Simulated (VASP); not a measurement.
# Sr3Tb (P6_3/mmc) in VASP: reference runs

Aim: a first look at Sr3Tb with PBE, on the cell as given.

Program: VASP 6.6.1. These are calculated values, not measurements. Logs are shortened: lines on timing, memory, paths and dates and some standing lists are left out, and cuts for length are marked.

### Step 1. Starting point

Symmetry: P6_3/mmc, No. 194, hexagonal system. The conventional cell has a = 8.137 Å, b = 8.137 Å, c = 6.536 Å, α = 90.00°, β = 90.00°, γ = 120.00°. Tb (site symmetry -6m2) has 12 Sr at 3.98 to 4.07 Å as nearest neighbours. Sr (site symmetry mm2) is surrounded by 8 Sr at 3.94 to 4.19 Å and 4 Tb at 3.98 to 4.07 Å.

The cell comes from a database or a generator and needn't be the stable form of this composition.

### Step 2. Single point, PBE, collinear spin, ferromagnetic start

INCAR

```
SYSTEM = Sr3Tb
PREC     = Accurate       ! precision mode
ENCUT    = 520            ! plane-wave cutoff, eV
EDIFF    = 1E-7           ! SCF threshold, eV
ISMEAR   = -1             ! smearing method
SIGMA    = 0.05           ! smearing width, eV
LREAL    = .False.        ! projectors in reciprocal space
LASPH    = .True.         ! aspherical terms in the spheres
NELM     = 100            ! most SCF steps
ALGO     = Normal         ! electronic algorithm
ISIF     = 2              ! what is computed and relaxed
LWAVE    = .False.        ! write WAVECAR
LCHARG   = .False.        ! write CHGCAR
ISPIN    = 2              ! spin polarisation
MAGMOM   = 6 6 0 0 0 0 0 0 ! initial moments
LORBIT   = 11             ! projections on sites
LMAXMIX  = 6              ! l up to which the mixer works
GGA      = PE             ! functional
NBANDS   = 63             ! bands
```

KPOINTS

```
regular mesh
0
Gamma
  4 4 4
  0 0 0
```

POSCAR

```
Sr3Tb
1.0
    8.1372182147      0.0000000000      0.0000000000
   -4.0686091074      7.0470376901      0.0000000000
    0.0000000000      0.0000000000      6.5357720000
Tb Sr
2 6
Direct
    0.3333333333      0.6666666667      0.7500000000
    0.6666666667      0.3333333333      0.2500000000
    0.1717490050      0.3434980100      0.2500000000
    0.1717490050      0.8282509950      0.2500000000
    0.6565019900      0.8282509950      0.2500000000
    0.8282509950      0.6565019900      0.7500000000
    0.8282509950      0.1717490050      0.7500000000
    0.3434980100      0.1717490050      0.7500000000
```

Potentials or basis: VASP PAW PBE potentials, release 64 (Tb, Sr_sv).

The run is started by

```console
$ cat potpaw_PBE.64/Tb/POTCAR potpaw_PBE.64/Sr_sv/POTCAR > POTCAR
$ mpirun -np 1 vasp_std > vasp.out
```

OUTCAR:

```text
SYSTEM = Sr3Tb
   PREC = Accurate
   ENCUT = 520
   EDIFF = 1E-7
   ISMEAR = -1
   LREAL = .False.
   LASPH = .True.
   NELM = 100
   ISIF = 2
   ISPIN = 2
   LORBIT = 11
   GGA = PE

 ion  position               nearest neighbor table
   1  0.333  0.667  0.750-   4 3.98   4 3.98   5 3.98   5 3.98   3 3.98   3 3.98   6 4.07   8 4.07
                             7 4.07   7 4.07   6 4.07   8 4.07
   2  0.667  0.333  0.250-   7 3.98   7 3.98   8 3.98   8 3.98   6 3.98   6 3.98   3 4.07   5 4.07
                             4 4.07   4 4.07   3 4.07   5 4.07
   3  0.172  0.343  0.250-   5 3.94   4 3.94   1 3.98   1 3.98   7 4.07   7 4.07   8 4.07   8 4.07
                             2 4.07   2 4.07   5 4.19   4 4.19
   4  0.172  0.828  0.250-   5 3.94   3 3.94   1 3.98   1 3.98   6 4.07   6 4.07   8 4.07   8 4.07
                             2 4.07   2 4.07   5 4.19   3 4.19
   5  0.657  0.828  0.250-   4 3.94   3 3.94   1 3.98   1 3.98   6 4.07   6 4.07   7 4.07   7 4.07
                             2 4.07   2 4.07   4 4.19   3 4.19
   6  0.828  0.657  0.750-   8 3.94   7 3.94   2 3.98   2 3.98   4 4.07   4 4.07   5 4.07   5 4.07
                             1 4.07   1 4.07   8 4.19   7 4.19
   7  0.828  0.172  0.750-   8 3.94   6 3.94   2 3.98   2 3.98   3 4.07   3 4.07   5 4.07   5 4.07
                             1 4.07   1 4.07   8 4.19   6 4.19
   8  0.343  0.172  0.750-   7 3.94   6 3.94   2 3.98   2 3.98   3 4.07   3 4.07   4 4.07   4 4.07
                             1 4.07   1 4.07   7 4.19   6 4.19

  LATTYP: Found a hexagonal cell.
 ALAT       =     8.1372182147
 C/A-ratio  =     0.8031948791

  Lattice vectors:

 A1 = (   8.1372182147,   0.0000000000,   0.0000000000)
 A2 = (  -4.0686091074,   7.0470376901,   0.0000000000)
 A3 = (   0.0000000000,   0.0000000000,   6.5357720000)

Analysis of symmetry for initial positions (statically):
=====================================================================
 Subroutine PRICEL returns:
 Original cell was already a primitive cell.

 Routine SETGRP: Setting up the symmetry group for a
 hexagonal supercell.

 Subroutine GETGRP returns: Found 24 space group operations
 (whereof 12 operations were pure point group operations)
 out of a pool of 24 trial point group operations.

The static configuration has the point symmetry D_3d.
 The point group associated with its full space group is D_6h.

Analysis of symmetry for dynamics (positions and initial velocities):
=====================================================================
 Subroutine PRICEL returns:
 Original cell was already a primitive cell.

[... 172 lines left out ...]

 E-fermi :   1.9567     XC(G=0):  -8.0052

 val. band max:        1.9502234462   @ k =   0.0000   0.0000   0.0000
 cond. band min:       1.9589907631   @ k =   0.2500  -0.0000   0.0000
 fundamental gap:      0.0087673169
 Fermi energy:         1.9567186141

 spin component 1

 k-point     1 :       0.0000    0.0000    0.0000
  band No.  band energies     occupation
      1     -44.4689      1.00000
      2     -44.4689      1.00000
      3     -34.2272      1.00000
      4     -34.2087      1.00000
      5     -34.2078      1.00000
      6     -34.2078      1.00000
[... 757 lines left out ...]
     60       2.4749      0.00003
     61       2.6613      0.00000
 Fermi energy:         1.9567186141

 spin component 2

 k-point     1 :       0.0000    0.0000    0.0000
  band No.  band energies     occupation
      1     -41.9079      1.00000
      2     -41.9078      1.00000
      3     -34.2191      1.00000
      4     -34.2007      1.00000
      5     -34.1996      1.00000
      6     -34.1996      1.00000
[... 757 lines left out ...]
     60       2.8514      0.00000
     61       2.8819      0.00000
 [bands above 61 left out]

------------------------ aborting loop because EDIFF is reached ----------------------------------------

  FORCE on cell =-STRESS in cart. coord.  units (eV):
  Direction    XX          YY          ZZ          XY          YZ          ZX
  --------------------------------------------------------------------------------------
  -------------------------------------------------------------------------------------
  Total        1.5483904      1.5483904      2.5265253     -0.0000000      0.0000000     -0.0000000
  in kB        6.6192930      6.6192930     10.8007717     -0.0000000      0.0000000     -0.0000000
  external PRESSURE =       8.0131192 kB  Pullay stress =       0.0000000 kB

 VOLUME and BASIS-vectors are now :
 -----------------------------------------------------------------------------
  energy-cutoff  :      520.00
  volume of cell :      374.78
      direct lattice vectors                 reciprocal lattice vectors
     8.137218215  0.000000000  0.000000000     0.122892120  0.070951799  0.000000000
    -4.068609107  7.047037690  0.000000000     0.000000000  0.141903598  0.000000000
     0.000000000  0.000000000  6.535772000     0.000000000  0.000000000  0.153004113

 POSITION                                       TOTAL-FORCE (eV/Angst)
 -----------------------------------------------------------------------------------
     -0.00000      4.69803      4.90183        -0.000000      0.000000      0.000000
      4.06861      2.34901      1.63394         0.000000     -0.000000      0.000000
     -0.00000      2.42064      1.63394         0.000000     -0.090680      0.000000
     -1.97227      5.83672      1.63394        -0.078531      0.045340      0.000000
      1.97227      5.83672      1.63394         0.078531      0.045340     -0.000000
      4.06861      4.62639      4.90183        -0.000000      0.090680      0.000000
      6.04088      1.21032      4.90183         0.078531     -0.045340     -0.000000
      2.09634      1.21032      4.90183        -0.078531     -0.045340      0.000000
 -----------------------------------------------------------------------------------
    total drift:                               -0.000001      0.000000     -0.000000

  FREE ENERGIE OF THE ION-ELECTRON SYSTEM (eV)
  ---------------------------------------------------
  free  energy   TOTEN  =       -27.8752967679 eV

  energy  without entropy=      -27.6772808617  energy(sigma->0) =      -27.77628881

 total charge

# of ion       s       p       d       f       tot
--------------------------------------------------
    1        2.082   5.606   0.333   8.285  16.307
    2        2.082   5.606   0.333   8.285  16.307
    3        2.067   5.715   0.170   0.000   7.952
    4        2.067   5.715   0.170   0.000   7.952
    5        2.067   5.715   0.170   0.000   7.952
    6        2.067   5.715   0.170   0.000   7.952
    7        2.067   5.715   0.170   0.000   7.952
    8        2.067   5.715   0.170   0.000   7.952
--------------------------------------------------
tot         16.568  45.499   1.685  16.570  80.323

 magnetization (x)

# of ion       s       p       d       f       tot
--------------------------------------------------
    1        0.005  -0.046   0.127   5.503   5.589
    2        0.005  -0.046   0.127   5.503   5.589
    3       -0.002   0.005   0.010   0.000   0.013
    4       -0.002   0.005   0.010   0.000   0.013
    5       -0.002   0.005   0.010   0.000   0.013
    6       -0.002   0.005   0.010   0.000   0.013
    7       -0.002   0.005   0.010   0.000   0.013
    8       -0.002   0.005   0.010   0.000   0.013
--------------------------------------------------
tot         -0.002  -0.065   0.314  11.006  11.253
```

stdout:

```text
POSCAR found type information on POSCAR TbSr
 POSCAR found :  2 types and       8 ions
 scaLAPACK will be used
 LDA part: xc-table for (Slater+PW92), standard interpolation
 POSCAR, INCAR and KPOINTS ok, starting setup
 FFT: planning ... GRIDC
 FFT: planning ... GRID_SOFT
 FFT: planning ... GRID
 WAVECAR not read
 entering main loop
```

Run time: 44 min. Hardware: 1 thread of Intel Xeon 6975P-C (Granite Rapids), shared host; peak memory 0.91 GiB.

What came out:

| Property | Result |
| --- | --- |
| Free energy | -27.8753 eV |
| Pressure | 0.8 GPa |
| Largest force | 0.091 eV/Å |
| Band gap on the k mesh | none (metal or under the smearing width) |
| Net moment | 12.36 μB per cell |
| Site moments | Tb +5.59; Sr +0.01 μB |
| Valence electrons inside the program's atomic spheres | Tb 16.31; Sr 7.95 |

Forces on the atoms (eV/Å):
```
Tb   0.000  0.000  0.000
Tb   0.000  0.000  0.000
Sr   0.000 -0.091  0.000
Sr  -0.079  0.045  0.000
Sr   0.079  0.045  0.000
Sr   0.000  0.091  0.000
Sr   0.079 -0.045  0.000
Sr  -0.079 -0.045  0.000
```

Stress tensor (GPa, compression positive):
```
0.66 0.00 0.00
0.00 0.66 0.00
0.00 0.00 1.08
```

Levels at points of the mesh, in eV from the Fermi level:
Spin up:
```tsv
k point	band 51	band 52	band 53	band 54	band 55	band 56	band 57	band 58	band 59	band 60
(0.00, 0.00, 0.00)	-1.20	-0.65	-0.65	-0.56	-0.38	-0.38	-0.02	0.03	0.03	0.03
(0.50, 0.00, 0.00)	-0.51	-0.40	-0.28	-0.15	-0.08	-0.06	0.05	0.07	0.12	0.33
(0.00, 0.00, 0.50)	-1.07	-1.07	-1.07	-1.07	0.21	0.21	0.21	0.21	0.37	0.37
(0.50, 0.00, 0.50)	-0.88	-0.88	-0.88	-0.88	0.27	0.27	0.48	0.48	0.54	0.54
```
Spin down:
| k point | band 40 | band 41 | band 42 | band 43 | band 44 | band 45 | band 46 | band 47 | band 48 | band 49 |
| --- | --- | --- | --- | --- | --- | --- | --- | --- | --- | --- |
| (0.00, 0.00, 0.00) | -0.42 | -0.10 | -0.05 | -0.04 | -0.02 | -0.02 | -0.01 | 0.09 | 0.21 | 0.29 |
| (0.50, 0.00, 0.00) | -0.07 | -0.05 | -0.04 | 0.09 | 0.16 | 0.21 | 0.23 | 0.26 | 0.27 | 0.28 |
| (0.00, 0.00, 0.50) | -0.83 | -0.09 | -0.09 | -0.02 | -0.02 | 0.35 | 0.35 | 0.35 | 0.35 | 0.52 |
| (0.50, 0.00, 0.50) | -0.62 | -0.10 | -0.10 | -0.04 | -0.04 | 0.33 | 0.33 | 0.37 | 0.37 | 0.57 |

Caveat: the magnetic or orbital state may not be the lowest; spin-orbit coupling is left out, which moves the levels of the heavy elements; without U or exact exchange the f levels are misplaced, which can close gaps and shift moments and volumes. The state reached can hang on the start; a lower one may exist.
